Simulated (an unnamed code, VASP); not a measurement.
# HfS2 in two plane-wave programs, part 2 of 2

Wanted: the spread between two codes on one cell, functional and k mesh. The cell is taken from a series of runs on this material, whose earlier steps may have relaxed, scaled, displaced or heated it; both programs get it as it stands.

VASP 6.6.1 and the unnamed code.

So far: The starting structure; VASP: zone-centre phonons, PBE with D3(BJ).

**3. The unnamed code: zone-centre phonons, PBE with D3(BJ)**

Level of this step: the unnamed code beside VASP: Kohn-Sham DFT, plane waves, PBE with D3(BJ) (unnamed code).

The unnamed code runs on its PAW soft_1 files.

The same cell, functional and mesh now go to the unnamed code, which takes its cutoff from its data sets.

Input file input.yaml:

```yaml
crystal:
  lattice:
    - [3.6165533024, 0.0, 0.0]
    - [-1.8082766512, 3.1320270341, 0.0]
    - [0.0, 0.0, 5.8491383341]
  atoms:
    - { symbol: S, position: [0.6666666667, 0.3333333333, 0.7513600839] }
    - { symbol: S, position: [0.3333333333, 0.6666666667, 0.2486399161] }
    - { symbol: Hf, position: [0.0, 0.0, 0.0] }
kpoints:
  mp_grid: { grid: [9, 9, 6] }
hamiltonian:
  xc: pbe
  dispersion: d3bj
  pseudopotentials: { kind: paw, paw: { folder: soft_1 } }
scf:
  occupations: { method: fixed }
output:
  eigenvalues: true
phonons:
  method: dfpt
  dielectric: true
  rigid_motions: translations
```

Command:

```
> dft run input.yaml --threads 4 --pin off --max-ram 10240MiB --backend cpu --events-out ev --progress --plain --runs-dir out
```

Numbers of over 12 decimals in the logs are rounded to 6 here.

Output:

```text
Engine: dft, aarch64-unknown-linux-gnu
Pseudopotentials: kind: paw
Pseudopotential: S, paw, valence charge 6, recommended cutoff 420 eV (normal), soft_1/S.paw
Pseudopotential: Hf, paw, valence charge 26, recommended cutoff 420 eV (normal), soft_1/Hf.paw
Functional definition: PBE
  parameter kappa = 0.804
  parameter beta = 0.066725
  exchange = pbe_x(kappa = kappa, mu = beta*pi^2/3)
  correlation = pbe_c(beta = beta)
Crystal: 3 atoms, lattice volume = 66.254 Å³
Basis set: ecut = 420 eV, 1303 PW (Γ), exchange–correlation on 50×50×80 points (8 copies of the dense FFT grid, shifted against one another)
Bands: 23, of which v1, the nominal top of the filled ones, is band 19 counted from 1 (18 counted from 0)
Symmetry: 12 space group operations
k-points: 140 of 486 (irreducible under 2 space group operations, time reversal used)
Non-local potential: S, projectors of the file, l = 0: 2, l = 1: 2, l = 2: 1
Non-local potential: Hf, projectors of the file, l = 0: 3, l = 1: 2, l = 2: 2, l = 3: 3
PAW form: soft (Blöchl's): semilocal exchange-correlation on the pseudo side does not see the compensation charge
PAW one-centre angular grid: S, 110 points (default); XC on 64 Gauss nodes
PAW one-centre angular grid: Hf, 590 points (default); XC on 64 Gauss nodes
Initial density: superposition of atomic densities (chi_scale 0.1, normalization cell, long waves kept (reshape's long-wave potential 0.07 eV rms))
Initial wavefunctions: pseudopotential atomic-orbital guess
Functional: x = pbe(κ = 0.804, μ = 0.219515), c = pbe(β = 0.066725)
SCF iter   1: F=—  HF=-17533.544619 eV  |F-HF|=—  |Δ(HF+E_count)|=         —  Δρ=6.04e-2  dr2=7.13e0  ethr=3.10e-3  ⟨swp⟩=4.8  Hψ=12669  notcnv=0  defer=258
preconditioner: auto → Resta (q_TF=auto, 2.487 Å⁻¹)  ε∞=5.1  [insulator: Δε(μ)=0.396 eV  Ē_g=12.375 eV  n_scr=22 (ndim 8)  ℏωp=25.0 eV  f_vac=0.021  ε∞_Penn≈5.1]
SCF iter   2: F=—  HF=-17532.193992 eV  |F-HF|=—  |Δ(HF+E_count)|=    1.35e0  Δρ=2.41e-2  dr2=6.33e-1  ethr=3.10e-3  ⟨swp⟩=3.1  Hψ=7236  notcnv=0  defer=238
SCF iter   3: F=—  HF=-17532.026041 eV  |F-HF|=—  |Δ(HF+E_count)|=   1.68e-1  Δρ=1.19e-2  dr2=1.34e-1  ethr=1.67e-3  ⟨swp⟩=2.0  Hψ=5606  notcnv=0  defer=267
SCF iter   4: F=—  HF=-17532.000746 eV  |F-HF|=—  |Δ(HF+E_count)|=   2.53e-2  Δρ=5.67e-3  dr2=2.16e-2  ethr=3.53e-4  ⟨swp⟩=2.0  Hψ=6178  notcnv=0  defer=267
SCF iter   5: F=—  HF=-17532.002235 eV  |F-HF|=—  |Δ(HF+E_count)|=   1.49e-3  Δρ=1.91e-3  dr2=2.58e-3  ethr=5.69e-5  ⟨swp⟩=2.0  Hψ=5560  notcnv=0  defer=276
SCF iter   6: F=—  HF=-17532.003738 eV  |F-HF|=—  |Δ(HF+E_count)|=   1.50e-3  Δρ=4.48e-4  dr2=1.67e-4  ethr=6.79e-6  ⟨swp⟩=2.0  Hψ=5602  notcnv=0  defer=276
SCF iter   7: F=—  HF=-17532.004034 eV  |F-HF|=—  |Δ(HF+E_count)|=   2.96e-4  Δρ=1.18e-4  dr2=1.75e-5  ethr=4.41e-7  ⟨swp⟩=2.0  Hψ=5968  notcnv=0  defer=223
SCF iter   8: F=—  HF=-17532.004061 eV  |F-HF|=—  |Δ(HF+E_count)|=   2.73e-5  Δρ=3.01e-5  dr2=6.54e-7  ethr=4.61e-8  ⟨swp⟩=2.0  Hψ=5322  notcnv=0  defer=139
SCF iter   9: F=—  HF=-17532.004065 eV  |F-HF|=—  |Δ(HF+E_count)|=   3.35e-6  Δρ=8.94e-6  dr2=7.31e-8  ethr=1.72e-9  ⟨swp⟩=2.1  Hψ=5888  notcnv=0  defer=47
SCF iter  10: F=—  HF=-17532.004065 eV  |F-HF|=—  |Δ(HF+E_count)|=   1.78e-7  Δρ=2.66e-6  dr2=8.23e-9  ethr=1.92e-10  ⟨swp⟩=2.0  Hψ=5315  notcnv=0  defer=47
SCF iter  11: F=—  HF=-17532.004065 eV  |F-HF|=—  |Δ(HF+E_count)|=   7.58e-9  Δρ=1.21e-6  dr2=2.03e-9  ethr=2.17e-11  ⟨swp⟩=2.0  Hψ=5320  notcnv=0  defer=47
SCF iter  12: F=-17532.004065 eV  HF=-17532.004065 eV  |F-HF|=1.82e-11  |Δ(HF+E_count)|=  3.64e-10  Δρ=3.03e-7  dr2=8.91e-11  ethr=1.00e-12  ⟨swp⟩=10.6  Hψ=24699  notcnv=0
SCF 1 converged in 12 iterations: F = -17532.004065 eV  dr2 = 8.91e-11
  greatest PAW one-centre occupation: 0.999 electrons in one spin orbital (limit 2), on the Hf atom at site 2 (counted from 0), in its partial waves of l = 0
NSCF: frozen V_eff on 4 k-points
DFPT response loops at Γ: preconditioner auto → Resta (q_TF=auto, 2.487 Å⁻¹)  ε∞=7.8 (no band partly filled); β = 1.00, the filter's whole step (`scf.mixing.beta` (0.50) is not read by the response loops at its default; to damp them type it under 1.00, their step now; it binds the ground state too); Broyden in place of MSR1
── the response to a field inside a basis, on 12×12×8 k-points: an SCF that follows is theirs, and a resumed run solves both again ──
Bands: 20, of which v1, the nominal top of the filled ones, is band 19 counted from 1 (18 counted from 0)
k-points: 312 of 1152 (irreducible under 4 space group operations)
Initial density: handed on by an earlier stage of this run
Initial wavefunctions: pseudopotential atomic-orbital guess (no wavefunctions were taken with the density)
Eigensolver: Dense (312 Hₖ)
SCF iter   1: F=—  HF=-17532.000316 eV  |F-HF|=—  |Δ(HF+E_count)|=         —  Δρ=1.18e-4  dr2=4.27e-6  ethr=1.00e-1
preconditioner: auto → Resta (q_TF=auto, 2.487 Å⁻¹)  ε∞=7.2  [insulator: Δε(μ)=1.021 eV  Ē_g=10.031 eV  n_scr=22 (ndim 8)  ℏωp=25.0 eV  f_vac=0.059  ε∞_Penn≈7.2]
SCF iter   2: F=—  HF=-17532.000315 eV  |F-HF|=—  |Δ(HF+E_count)|=   1.21e-6  Δρ=7.61e-5  dr2=2.22e-6  ethr=1.12e-8
SCF iter   3: F=—  HF=-17532.000315 eV  |F-HF|=—  |Δ(HF+E_count)|=   2.60e-7  Δρ=3.52e-5  dr2=2.54e-7  ethr=5.83e-9
SCF iter   4: F=-17532.000315 eV  HF=-17532.000315 eV  |F-HF|=1.55e-8  |Δ(HF+E_count)|=   1.77e-7  Δρ=8.83e-6  dr2=2.17e-8  ethr=6.69e-10
SCF 1 converged in 4 iterations: F = -17532.000315 eV  dr2 = 2.17e-8
DFPT response loops at Γ: preconditioner auto → Resta (q_TF=auto, 2.487 Å⁻¹)  ε∞=7.7 (no band partly filled); β = 1.00, the filter's whole step (`scf.mixing.beta` (0.50) is not read by the response loops at its default; to damp them type it under 1.00, their step now; it binds the ground state too); Broyden in place of MSR1
WARN: field response: ε∞ stands inside a basis, on 12×12×8 points; the force constants stand on the 9×9×6 k-mesh, whose period is 13.33 times the interband length at k = (0.0000, 0.0000, 0.1667), direct gap 2.062 eV, under 14: take them and everything formed from them as unconverged, and compare with a denser kpoints.mp_grid
SCF converged after 12 iterations
Free energy (F): -17532.004065 eV
Harris-Foulkes:  -17532.004065 eV  (|F-HF|=1.82e-11)
Internal energy: -17532.004065 eV  (E = F + TS)
E sigma→0 (E₀):  -17532.004065 eV
Fermi energy:    8.687303 eV
--- Per-component energies (eV) ---
  E_band       = -224.981057
  E_kinetic    = 616.565117
  E_local      = -9406.437605  (includes V_loc(G=0)·N_el)
  E_nonlocal   = 130.063220
  E_hartree    = 4466.763210
  E_xc         = -444.087500
  E_vxc        = -419.826716  (∫ρ·V_xc dr)
  E_paw        = -8914.825794  (= ΣΔE_a)
  E_vpaw       = -78.872350  (= ΣTr[D̂ρ^β])
  E_aug_tail   = 0.000081  (compensation charges beyond the density's cutoff)
  E_ewald      = -3979.044899
  E_disp       = -0.999893  (pairwise vdW)
  E_smearing   = -0.000000  (= −TS)
  E_closure    = 0.000000  (closes the sum)
  Σ components = -17532.004065   (vs F -17532.004065, Δ=0.00e0)
--- Band table (eV; the first three rows and the last of 140) ---
  k-point 0: bands = [... 15 lower, 5.8662, 8.5731, 8.5731, 8.6873, 10.6081, 10.6081, 11.1763, 13.9589]
  k-point 1: bands = [... 15 lower, 5.8774, 8.2175, 8.5347, 8.5347, 10.5963, 10.5963, 11.3055, 14.0683]
  k-point 2: bands = [... 15 lower, 5.9004, 7.3024, 8.4593, 8.4593, 10.5724, 10.5724, 11.4367, 14.3032]
  k-point 139: bands = [... 15 lower, 6.1110, 6.3917, 6.6402, 7.4803, 11.1216, 11.2201, 12.7362, 13.9495]
--- Phonons (Γ-DFPT): 4 representative perturbations + reference, on 140 of 486 k-points (Σ response iterations 16) ---
  k mesh reduced under 2 symmetry operations, with k and −k counted as one. Each operation leaves every solved perturbation unchanged. A smaller set is not considered because the run solves the response to a homogeneous field
  ASR residual: 8.953e-5 → 0.000e0 eV/Å²; symmetrization residual: 5.749e-5 eV/Å²
  pairwise dispersion correction: d3bj (s6 = 1.0, s8 = 0.7875, a1 = 0.4289, a2_bohr = 4.4407), with the weights of each atom's references fixed at the reference crystal's, and the forces and stress that the weights' published response gives there kept as a pressure on the atom's counted neighbours (hamiltonian.dispersion)
  ASR residual per site (eV/Å²): 8.95e-5 8.95e-5 7.03e-5
  Γ frequencies (cm⁻¹): 0.00 0.00 0.00 148.14 148.14 255.52 255.52 302.69 327.17
  ε∞ (high-frequency dielectric tensor):
       10.407797    -0.000000     0.000000
       -0.000000    10.407797     0.000000
        0.000000     0.000000     5.432807
  ε⁰ (static dielectric tensor: ions relaxed, cell fixed):
       42.602113     0.000000     0.000000
        0.000000    42.602113     0.000000
        0.000000     0.000000     6.065232
  ε⁰ − ε∞ (ionic part):
       32.194316     0.000000     0.000000
        0.000000    32.194316     0.000000
        0.000000     0.000000     0.632426
  softest optical mode at Γ: 148.14 cm⁻¹; the repairs (sum rule, projections) moved no ω² at Γ by more than (2.27 cm⁻¹)²
  Born effective charges Z* (e; rows j = field, columns β = displacement):
    site 0:
        -3.34954    0.00000   -0.00000
         0.00000   -3.34954   -0.00000
        -0.00000    0.00000   -0.95922
    site 1:
        -3.34954    0.00000   -0.00000
         0.00000   -3.34954   -0.00000
        -0.00000    0.00000   -0.95922
    site 2:
         6.69908   -0.00000    0.00000
        -0.00000    6.69908    0.00000
         0.00000   -0.00000    1.91845
  Z* charge neutrality: 3.090e-3 e pre-enforcement
  solved inside a basis spanned on kpoints, on 12×12×8 k-points, its susceptibility summed on 16×16×8: ε∞ is read to err by 3.8e-2, Z* by 4.6e-2 e (field_mesh: kpoints solves on kpoints); Z* is corrected for what the basis lacks
  optical modes at Γ without the LO–TO term, one row a degenerate level:
      ω (cm⁻¹)  modes    IR ((D/Å)²/amu)
        148.14      2            43.8962
        255.52      2             0.0000
        302.69      1             1.8000
        327.17      1             0.0000
  optical modes at Γ + LO–TO along q̂ = [1.0000, 0.0000, 0.0000]:
      ω (cm⁻¹)  modes    IR ((D/Å)²/amu)
        148.14      1            21.9481
        255.52      2             0.0000
[...]
optical modes at Γ + LO–TO along q̂ = [0.0000, 1.0000, 0.0000]:
      ω (cm⁻¹)  modes    IR ((D/Å)²/amu)
[...]
255.52      2             0.0000
        299.72      1            21.9481
        302.69      1             1.8000
        327.17      1             0.0000
  optical modes at Γ + LO–TO along q̂ = [0.0000, 0.0000, 1.0000]:
      ω (cm⁻¹)  modes    IR ((D/Å)²/amu)
        148.14      2            43.8962
        255.52      2             0.0000
        319.83      1             1.8000
        327.17      1             0.0000
```

Elapsed: 1.8 min, on 4 threads of Arm Neoverse V1, shared host; peak memory 1.6 GiB.

Reading the cycles: dr2 is the Hartree energy of the density residual (eV), the measure of convergence; HF is the Harris–Foulkes estimate of the energy, which meets the free energy F at convergence.

**4. Differences**

Known differences besides the potentials themselves: fixed occupations in the unnamed code, narrow Gaussian smearing in VASP; the data sets hold 38 valence electrons in the unnamed code (on its PAW soft_1 files) and 22 in VASP; the cutoff is 420 eV in the unnamed code and 500 eV in VASP; the unnamed code takes the dispersion share of the force constants at frozen C6 weights, VASP differentiates the full forces; VASP uses finite displacements, the unnamed code perturbation theory. Total energies have different zeros and are not compared.

Both answers:

```csv
quantity,unnamed code,VASP,difference
optical mode 1 to 2 (cm⁻¹),148.1,146.0,+1.50 %
optical mode 3 to 4 (cm⁻¹),255.5,254.6,+0.35 %
optical mode 5 (cm⁻¹),302.7,303.0,-0.11 %
optical mode 6 (cm⁻¹),327.2,327.2,-0.01 %
```

Modes are paired by rising frequency, not by their patterns, so a pair may set unlike modes beside each other; they are those without the splitting of longitudinal modes.

**5. Outcome**

```
r.m.s. difference of the optical zone-centre modes, each program's sorted by frequency (zone-centre phonons, PBE with D3(BJ)) : 1.4 cm⁻¹
difference in optical mode 1 to 2 (zone-centre phonons, PBE with D3(BJ))                                                      : +1.5 %
```

In words: The r.m.s. difference of the optical zone-centre modes, each program's sorted by frequency is 1.4 cm⁻¹ (zone-centre phonons, PBE with D3(BJ)). The data sets hold unlike numbers of valence electrons (38 in the unnamed code and 22 in VASP), so part of the differences may come from the potentials. Among the rows given in per cent, the largest difference of the zone-centre phonons, PBE with D3(BJ) pair is in optical mode 1 to 2, +1.5 %. How closely two codes agree says nothing of how well the functional describes the real material.

[Lines on the potential files, build, host, timing and source positions are cut from VASP's logs without a mark.]

[Logs are printed without paths, hosts, clocks, repeated set-up lines and the standing remarks that a program may print on its own settings, such as how far it seeks lower states.]

[Hosts, paths, dates, database ids (printed as entryN), source tags and the programs' standing remarks are cut or masked in the printed files.]

[VASP runs that did not converge can be left out without a line of their own.]
